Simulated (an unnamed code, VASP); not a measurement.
**HfO2 in two plane-wave programs**

One calculation is typed for both programs; each brings its own data sets. How far apart do they land? The cell is taken from a series of runs on this material, whose earlier steps may have relaxed, scaled, displaced or heated it; both programs get it as it stands.

Main program and level: unnamed code; plane waves, with VASP 6.6.1 beside it; PBEsol.

### Step 1. The structure

The structure is tetragonal, space group I4/mmm (No. 139). The conventional cell has a = 3.551 Å, b = 3.551 Å, c = 5.196 Å, α = 90.00°, β = 90.00°, γ = 90.00°. Nearest to O lie 4 Hf at 2.20 Å. Nearest to Hf lie 8 O at 2.20 Å. Farther neighbours and most contacts between anions are not listed.

Structure file:

```cif
data_structure
_symmetry_space_group_name_H-M 'I4/mmm'
_symmetry_Int_Tables_number 139
_cell_length_a 3.5512
_cell_length_b 3.5512
_cell_length_c 5.1958
_cell_angle_alpha 90.000
_cell_angle_beta 90.000
_cell_angle_gamma 90.000
_cell_volume 65.52
loop_
_atom_site_label
_atom_site_type_symbol
_atom_site_symmetry_multiplicity
_atom_site_Wyckoff_symbol
_atom_site_fract_x
_atom_site_fract_y
_atom_site_fract_z
_atom_site_occupancy
O1 O 4 d 0.00000 0.50000 0.25000 1
Hf1 Hf 2 a 0.00000 0.00000 0.00000 1
```

### Step 2. VASP: zone-centre phonons, PBEsol

Second derivatives magnify differences that forces hide, and they need a tight electronic threshold.

Lines of VASP's logs that name or quote its potential files are left out.

Contents of INCAR:

```
SYSTEM = HfO2
PREC = Accurate
ENCUT = 600
EDIFF = 1E-08
NELM = 120
ISMEAR = 0
SIGMA = 0.01
LREAL = .FALSE.
ALGO = Normal
GGA = PS
NBANDS = 17
LASPH = .TRUE.
LORBIT = 11
LWAVE = .FALSE.
LCHARG = .FALSE.
ISIF = 2
IBRION = 8
LEPSILON = .TRUE.
GGA_COMPAT = .FALSE.
EFERMI = MIDGAP
KPAR = 2
```

Contents of POSCAR:

```
HfO2
1.0
    0.0000000000      2.5110489967      2.5979220860
    2.5110489967      0.0000000000      2.5979220860
    2.5110489967      2.5110489967      0.0000000000
O Hf
2 1
Direct
    0.2500000000      0.2500000000      0.2500000000
    0.7500000000      0.7500000000      0.7500000000
    0.0000000000      0.0000000000      0.0000000000
```

Contents of KPOINTS:

```
Automatic mesh
0
Gamma
8 8 8
0 0 0
```

Potentials, in the order of the species: O and Hf_pv (PBE family, release 64).

The run is started by

```bash
$ mpirun -np 2 vasp_std
```

Numbers of over 12 decimals in the logs are rounded to 6 here.

Log:

```text
[banner, memory and clock lines left out]
running    2 mpi-ranks, on    1 nodes
 distrk:  each k-point on    1 cores,    2 groups
 distr:  one band on    1 cores,    1 groups

 POSCAR found type information on POSCAR O Hf
 POSCAR found :  2 types and       3 ions
|                                                                             |
|               ----> ADVICE to this user running VASP <----                  |
|                                                                             |
|     You enforced a specific xc type in the INCAR file but a different       |
|     [... a line on the potential file left out ...]
|     I HOPE YOU KNOW WHAT YOU ARE DOING!                                     |
|                                                                             |

 LDA part: xc-table for (Slater+PW92), standard interpolation
 POSCAR, INCAR and KPOINTS ok, starting setup
 FFT: planning ... GRIDC
 FFT: planning ... GRID_SOFT
 FFT: planning ... GRID
 WAVECAR not read
 entering main loop
       N       E                     dE             d eps       ncg     rms          rms(c)
DAV:   1     0.995695871460E+02    0.99570E+02   -0.13891E+04  2006   0.143E+03
DAV:   2    -0.328354070586E+02   -0.13240E+03   -0.12877E+03  2686   0.315E+02
DAV:   3    -0.368284389339E+02   -0.39930E+01   -0.39837E+01  2315   0.494E+01
DAV:   4    -0.368520050114E+02   -0.23566E-01   -0.23562E-01  2594   0.417E+00
DAV:   5    -0.368521631395E+02   -0.15813E-03   -0.15812E-03  2440   0.314E-01    0.484E+01
DAV:   6    -0.317615931851E+02    0.50906E+01   -0.20939E+01  2082   0.322E+01    0.419E+01
DAV:   7    -0.316275572391E+02    0.13404E+00   -0.70627E-01  2264   0.717E+00    0.285E+01
DAV:   8    -0.315931547918E+02    0.34402E-01   -0.26779E-01  2049   0.488E+00    0.794E+00
DAV:   9    -0.315744610978E+02    0.18694E-01   -0.54302E-02  2077   0.206E+00    0.246E+00
DAV:  10    -0.315743866698E+02    0.74428E-04   -0.31349E-03  2379   0.434E-01    0.135E-01
DAV:  11    -0.315743743865E+02    0.12283E-04   -0.16188E-04  2373   0.105E-01    0.159E-01
DAV:  12    -0.315743792216E+02   -0.48351E-05   -0.26176E-05  2210   0.372E-02    0.331E-02
DAV:  13    -0.315743796766E+02   -0.45501E-06   -0.75082E-07  2514   0.738E-03    0.862E-03
DAV:  14    -0.315743797620E+02   -0.85317E-07   -0.61105E-08  2239   0.197E-03    0.168E-03
DAV:  15    -0.315743797503E+02    0.11645E-07   -0.45337E-09  1529   0.502E-04    0.439E-04
DAV:  16    -0.315743797481E+02    0.21791E-08   -0.41075E-10  1066   0.160E-04
   1 F= -.31574380E+02 E0= -.31574380E+02  d E =0.000000E+00
 Linear response reoptimize wavefunctions to high precision
DAV:   1    -0.315743797487E+02   -0.55252E-09   -0.51045E-11  1145   0.614E-05
DAV:   2    -0.315743797487E+02    0.16826E-10   -0.55358E-12  1046   0.201E-05
 Linear response G [H, r] |phi>, progress :
  Direction:   1
       N       E                     dE             d eps       ncg     rms
RMM:   1    -0.904530933460E+02   -0.90453E+02    0.70150E+02  2932   0.189E+02
RMM:   2    -0.900852973113E+02    0.36780E+00   -0.18621E+01  3230   0.291E+01
RMM:   3    -0.901169298490E+02   -0.31633E-01   -0.92248E-01  4003   0.399E+00
RMM:   4    -0.901238359369E+02   -0.69061E-02   -0.59369E-02  4107   0.892E-01
RMM:   5    -0.901247309769E+02   -0.89504E-03   -0.46871E-03  4159   0.201E-01
RMM:   6    -0.901247730460E+02   -0.42069E-04   -0.35092E-04  4129   0.479E-02
RMM:   7    -0.901247764021E+02   -0.33562E-05   -0.25129E-05  4104   0.123E-02
RMM:   8    -0.901247771721E+02   -0.76993E-06    0.26410E-04  3754   0.325E-03
RMM:   9    -0.901247764429E+02    0.72913E-06    0.14592E-04  3452   0.110E-03
RMM:  10    -0.901247764233E+02    0.19683E-07    0.56228E-05  3226   0.508E-04
RMM:  11    -0.901247763899E+02    0.33332E-07    0.25065E-05  2815   0.325E-04
RMM:  12    -0.901247762906E+02    0.99338E-07    0.67360E-06  2387   0.274E-04
RMM:  13    -0.901247763139E+02   -0.23316E-07    0.41606E-06  2233   0.260E-04
RMM:  14    -0.901247763186E+02   -0.46594E-08    0.75563E-06  2168   0.254E-04
RMM:  15    -0.901247763169E+02    0.16778E-08   -0.35847E-06  2109   0.254E-04
 Linear response G [H, r] |phi>, progress :
  Direction:   2
       N       E                     dE             d eps       ncg     rms
RMM:   1    -0.878557718963E+02   -0.87856E+02    0.67938E+02  2955   0.185E+02
RMM:   2    -0.883592044420E+02   -0.50343E+00   -0.16815E+01  3217   0.277E+01
RMM:   3    -0.883839056504E+02   -0.24701E-01   -0.80970E-01  3999   0.384E+00
RMM:   4    -0.883876092741E+02   -0.37036E-02   -0.50570E-02  4074   0.840E-01
RMM:   5    -0.883881765695E+02   -0.56730E-03   -0.52410E-03  4151   0.204E-01
RMM:   6    -0.883882114255E+02   -0.34856E-04   -0.37935E-04  4115   0.471E-02
RMM:   7    -0.883882137794E+02   -0.23539E-05   -0.14072E-05  4080   0.117E-02
[...]
RMM:  12    -0.409433126075E+00   -0.51525E-07   -0.55892E-09  2576   0.445E-05    0.168E-05
RMM:  13    -0.409433074092E+00    0.51984E-07    0.75304E-09  1966   0.430E-05    0.549E-07
 change of polarisation eV/A/(eV/A) component  1 :     0.773     0.007    -0.007
 dielectric tensor                  component  1 :     5.269     0.037    -0.039
 Linear response to external field, progress :
  Direction:   2
       N       E                     dE             d eps       ncg     rms          rms(c)
[...]
Linear response progress:
  Degree of freedom:   1/  4
       N       E                     dE             d eps       ncg     rms          rms(c)
RMM:   1    -0.374048962661E+00   -0.37405E+00    0.23164E-01 11057   0.375E+00
RMM:   2    -0.362878945367E+00    0.11170E-01   -0.10808E-02  7864   0.675E-01    0.646E-01
RMM:   3    -0.364223473491E+00   -0.13445E-02   -0.80546E-04  7547   0.174E-01    0.396E-01
RMM:   4    -0.366359408254E+00   -0.21359E-02   -0.65503E-04  7590   0.169E-01    0.419E-02
RMM:   5    -0.366108226605E+00    0.25118E-03   -0.33000E-05  8499   0.336E-02    0.275E-02
RMM:   6    -0.366080404175E+00    0.27822E-04   -0.15428E-06  9207   0.611E-03    0.255E-02
RMM:   7    -0.366077314838E+00    0.30893E-05   -0.90488E-08  9116   0.152E-03    0.154E-02
RMM:   8    -0.366075433132E+00    0.18817E-05   -0.11506E-07  8732   0.300E-03    0.980E-03
RMM:   9    -0.366078379763E+00   -0.29466E-05   -0.54875E-09  9082   0.450E-04    0.381E-03
RMM:  10    -0.366078934526E+00   -0.55476E-06   -0.32239E-09  9775   0.127E-04    0.220E-04
RMM:  11    -0.366078741457E+00    0.19307E-06    0.17389E-08  9318   0.688E-05    0.938E-04
RMM:  12    -0.366078705089E+00    0.36368E-07    0.14417E-08 10117   0.302E-05    0.183E-04
RMM:  13    -0.366078703862E+00    0.12265E-08   -0.90528E-09  9692   0.178E-05    0.222E-05
 first order change of Fermi-energy  -0.90456E-04
 force on displaced ion       1 direction 1 : -10.885  -0.000   0.000
 Born effective charge ion    1 direction 1 :  -2.719   0.000   0.000
 Linear response progress:
  Degree of freedom:   2/  4
       N       E                     dE             d eps       ncg     rms          rms(c)
RMM:   1    -0.374293645989E+00   -0.37429E+00    0.23411E-01  6862   0.375E+00
RMM:   2    -0.362713809166E+00    0.11580E-01   -0.11351E-02  5005   0.690E-01    0.681E-01
RMM:   3    -0.364019844726E+00   -0.13060E-02   -0.88022E-04  4741   0.182E-01    0.414E-01
RMM:   4    -0.366154497468E+00   -0.21347E-02   -0.72037E-04  4793   0.177E-01    0.448E-02
RMM:   5    -0.365896220686E+00    0.25828E-03   -0.34373E-05  5398   0.346E-02    0.280E-02
RMM:   6    -0.365863986990E+00    0.32234E-04   -0.15571E-06  5756   0.610E-03    0.257E-02
RMM:   7    -0.365859146913E+00    0.48401E-05   -0.89372E-08  5676   0.154E-03    0.157E-02
RMM:   8    -0.365853933503E+00    0.52134E-05   -0.10016E-07  5507   0.284E-03    0.876E-03
RMM:   9    -0.365856745895E+00   -0.28124E-05   -0.60260E-09  5651   0.412E-04    0.363E-03
RMM:  10    -0.365857264244E+00   -0.51835E-06   -0.80507E-09  5992   0.121E-04    0.272E-04
RMM:  11    -0.365857123690E+00    0.14055E-06   -0.19870E-08  5863   0.643E-05    0.899E-04
RMM:  12    -0.365857094719E+00    0.28971E-07   -0.19481E-08  6263   0.305E-05    0.184E-04
RMM:  13    -0.365857094469E+00    0.24953E-09   -0.32684E-08  6008   0.191E-05    0.111E-05
 first order change of Fermi-energy   0.10922E-03
 force on displaced ion       1 direction 3 :   0.000   0.000  -8.885
 Born effective charge ion    1 direction 3 :   0.000   0.000  -2.844
 Linear response progress:
  Degree of freedom:   3/  4
       N       E                     dE             d eps       ncg     rms          rms(c)
RMM:   1    -0.233480520028E+00   -0.23348E+00    0.21564E+00  3951   0.964E+00
RMM:   2    -0.227115505428E+00    0.63650E-02   -0.28602E-02  4869   0.115E+00    0.745E-01
RMM:   3    -0.226247644200E+00    0.86786E-03   -0.97748E-04  5882   0.156E-01    0.390E-01
RMM:   4    -0.225565239937E+00    0.68240E-03   -0.11752E-04  6378   0.662E-02    0.182E-01
RMM:   5    -0.225158793756E+00    0.40645E-03   -0.22720E-05  6335   0.347E-02    0.177E-02
RMM:   6    -0.225170748528E+00   -0.11955E-04   -0.30024E-06  6608   0.991E-03    0.155E-02
RMM:   7    -0.225174509116E+00   -0.37606E-05   -0.32069E-07  7174   0.251E-03    0.112E-02
RMM:   8    -0.225170320549E+00    0.41886E-05   -0.33296E-06  6198   0.123E-03    0.127E-03
RMM:   9    -0.225169815786E+00    0.50476E-06   -0.29188E-06  7376   0.409E-04    0.441E-04
RMM:  10    -0.225170281858E+00   -0.46607E-06   -0.17440E-06  6734   0.165E-04    0.851E-05
RMM:  11    -0.225170327755E+00   -0.45897E-07   -0.90697E-07  7099   0.749E-05    0.121E-04
RMM:  12    -0.225170333227E+00   -0.54716E-08   -0.49221E-07  7347   0.415E-05    0.505E-05
RMM:  13    -0.225170348455E+00   -0.15228E-07   -0.27743E-07  6595   0.279E-05    0.190E-05
RMM:  14    -0.225170351475E+00   -0.30198E-08   -0.14728E-07  5567   0.214E-05    0.103E-05
RMM:  15    -0.225170353956E+00   -0.24811E-08   -0.82863E-08  4808   0.186E-05    0.143E-06
 first order change of Fermi-energy   0.93181E-04
 force on displaced ion       3 direction 1 :  -4.428   0.000   0.000
 Born effective charge ion    3 direction 1 :   5.438   0.000   0.000
 Linear response progress:
  Degree of freedom:   4/  4
       N       E                     dE             d eps       ncg     rms          rms(c)
RMM:   1    -0.233044233139E+00   -0.23304E+00    0.21972E+00  2510   0.965E+00
RMM:   2    -0.226748295178E+00    0.62959E-02   -0.28504E-02  3020   0.115E+00    0.792E-01
RMM:   3    -0.225841484320E+00    0.90681E-03   -0.98355E-04  3598   0.160E-01    0.426E-01
RMM:   4    -0.225121062894E+00    0.72042E-03   -0.12732E-04  3860   0.703E-02    0.188E-01
RMM:   5    -0.224740300334E+00    0.38076E-03   -0.21263E-05  3906   0.330E-02    0.194E-02
RMM:   6    -0.224753816521E+00   -0.13516E-04   -0.30070E-06  4000   0.985E-03    0.159E-02
RMM:   7    -0.224757555594E+00   -0.37391E-05   -0.90292E-07  4381   0.247E-03    0.117E-02
RMM:   8    -0.224753352482E+00    0.42031E-05   -0.61716E-06  3799   0.119E-03    0.114E-03
RMM:   9    -0.224752807824E+00    0.54466E-06   -0.55337E-06  4480   0.401E-04    0.505E-04
RMM:  10    -0.224753234092E+00   -0.42627E-06   -0.28413E-06  4100   0.159E-04    0.664E-05
RMM:  11    -0.224753283592E+00   -0.49500E-07   -0.13070E-06  4302   0.688E-05    0.107E-04
RMM:  12    -0.224753292114E+00   -0.85222E-08   -0.66844E-07  4454   0.358E-05    0.347E-05
RMM:  13    -0.224753308272E+00   -0.16158E-07   -0.36352E-07  3906   0.232E-05    0.160E-05
RMM:  14    -0.224753313529E+00   -0.52574E-08   -0.17598E-07  3297   0.170E-05    0.833E-06
RMM:  15    -0.224753316844E+00   -0.33151E-08   -0.98764E-08  2888   0.144E-05    0.237E-06
 first order change of Fermi-energy  -0.98653E-04
 force on displaced ion       3 direction 3 :   0.000   0.000  -3.937
 Born effective charge ion    3 direction 3 :   0.000   0.000   5.687
 Born effective charges drift removed
 Linear response finished
```

[end of part 1 of 2]

[Lines on the potential files, build, host, timing and source positions are cut from VASP's logs without a mark.]

[Logs are printed without paths, hosts, clocks, repeated set-up lines and the standing remarks that a program may print on its own settings, such as how far it seeks lower states.]

[Hosts, paths, dates, database ids (printed as entryN), source tags and the programs' standing remarks are cut or masked in the printed files.]

[VASP runs that did not converge can be left out without a line of their own.]
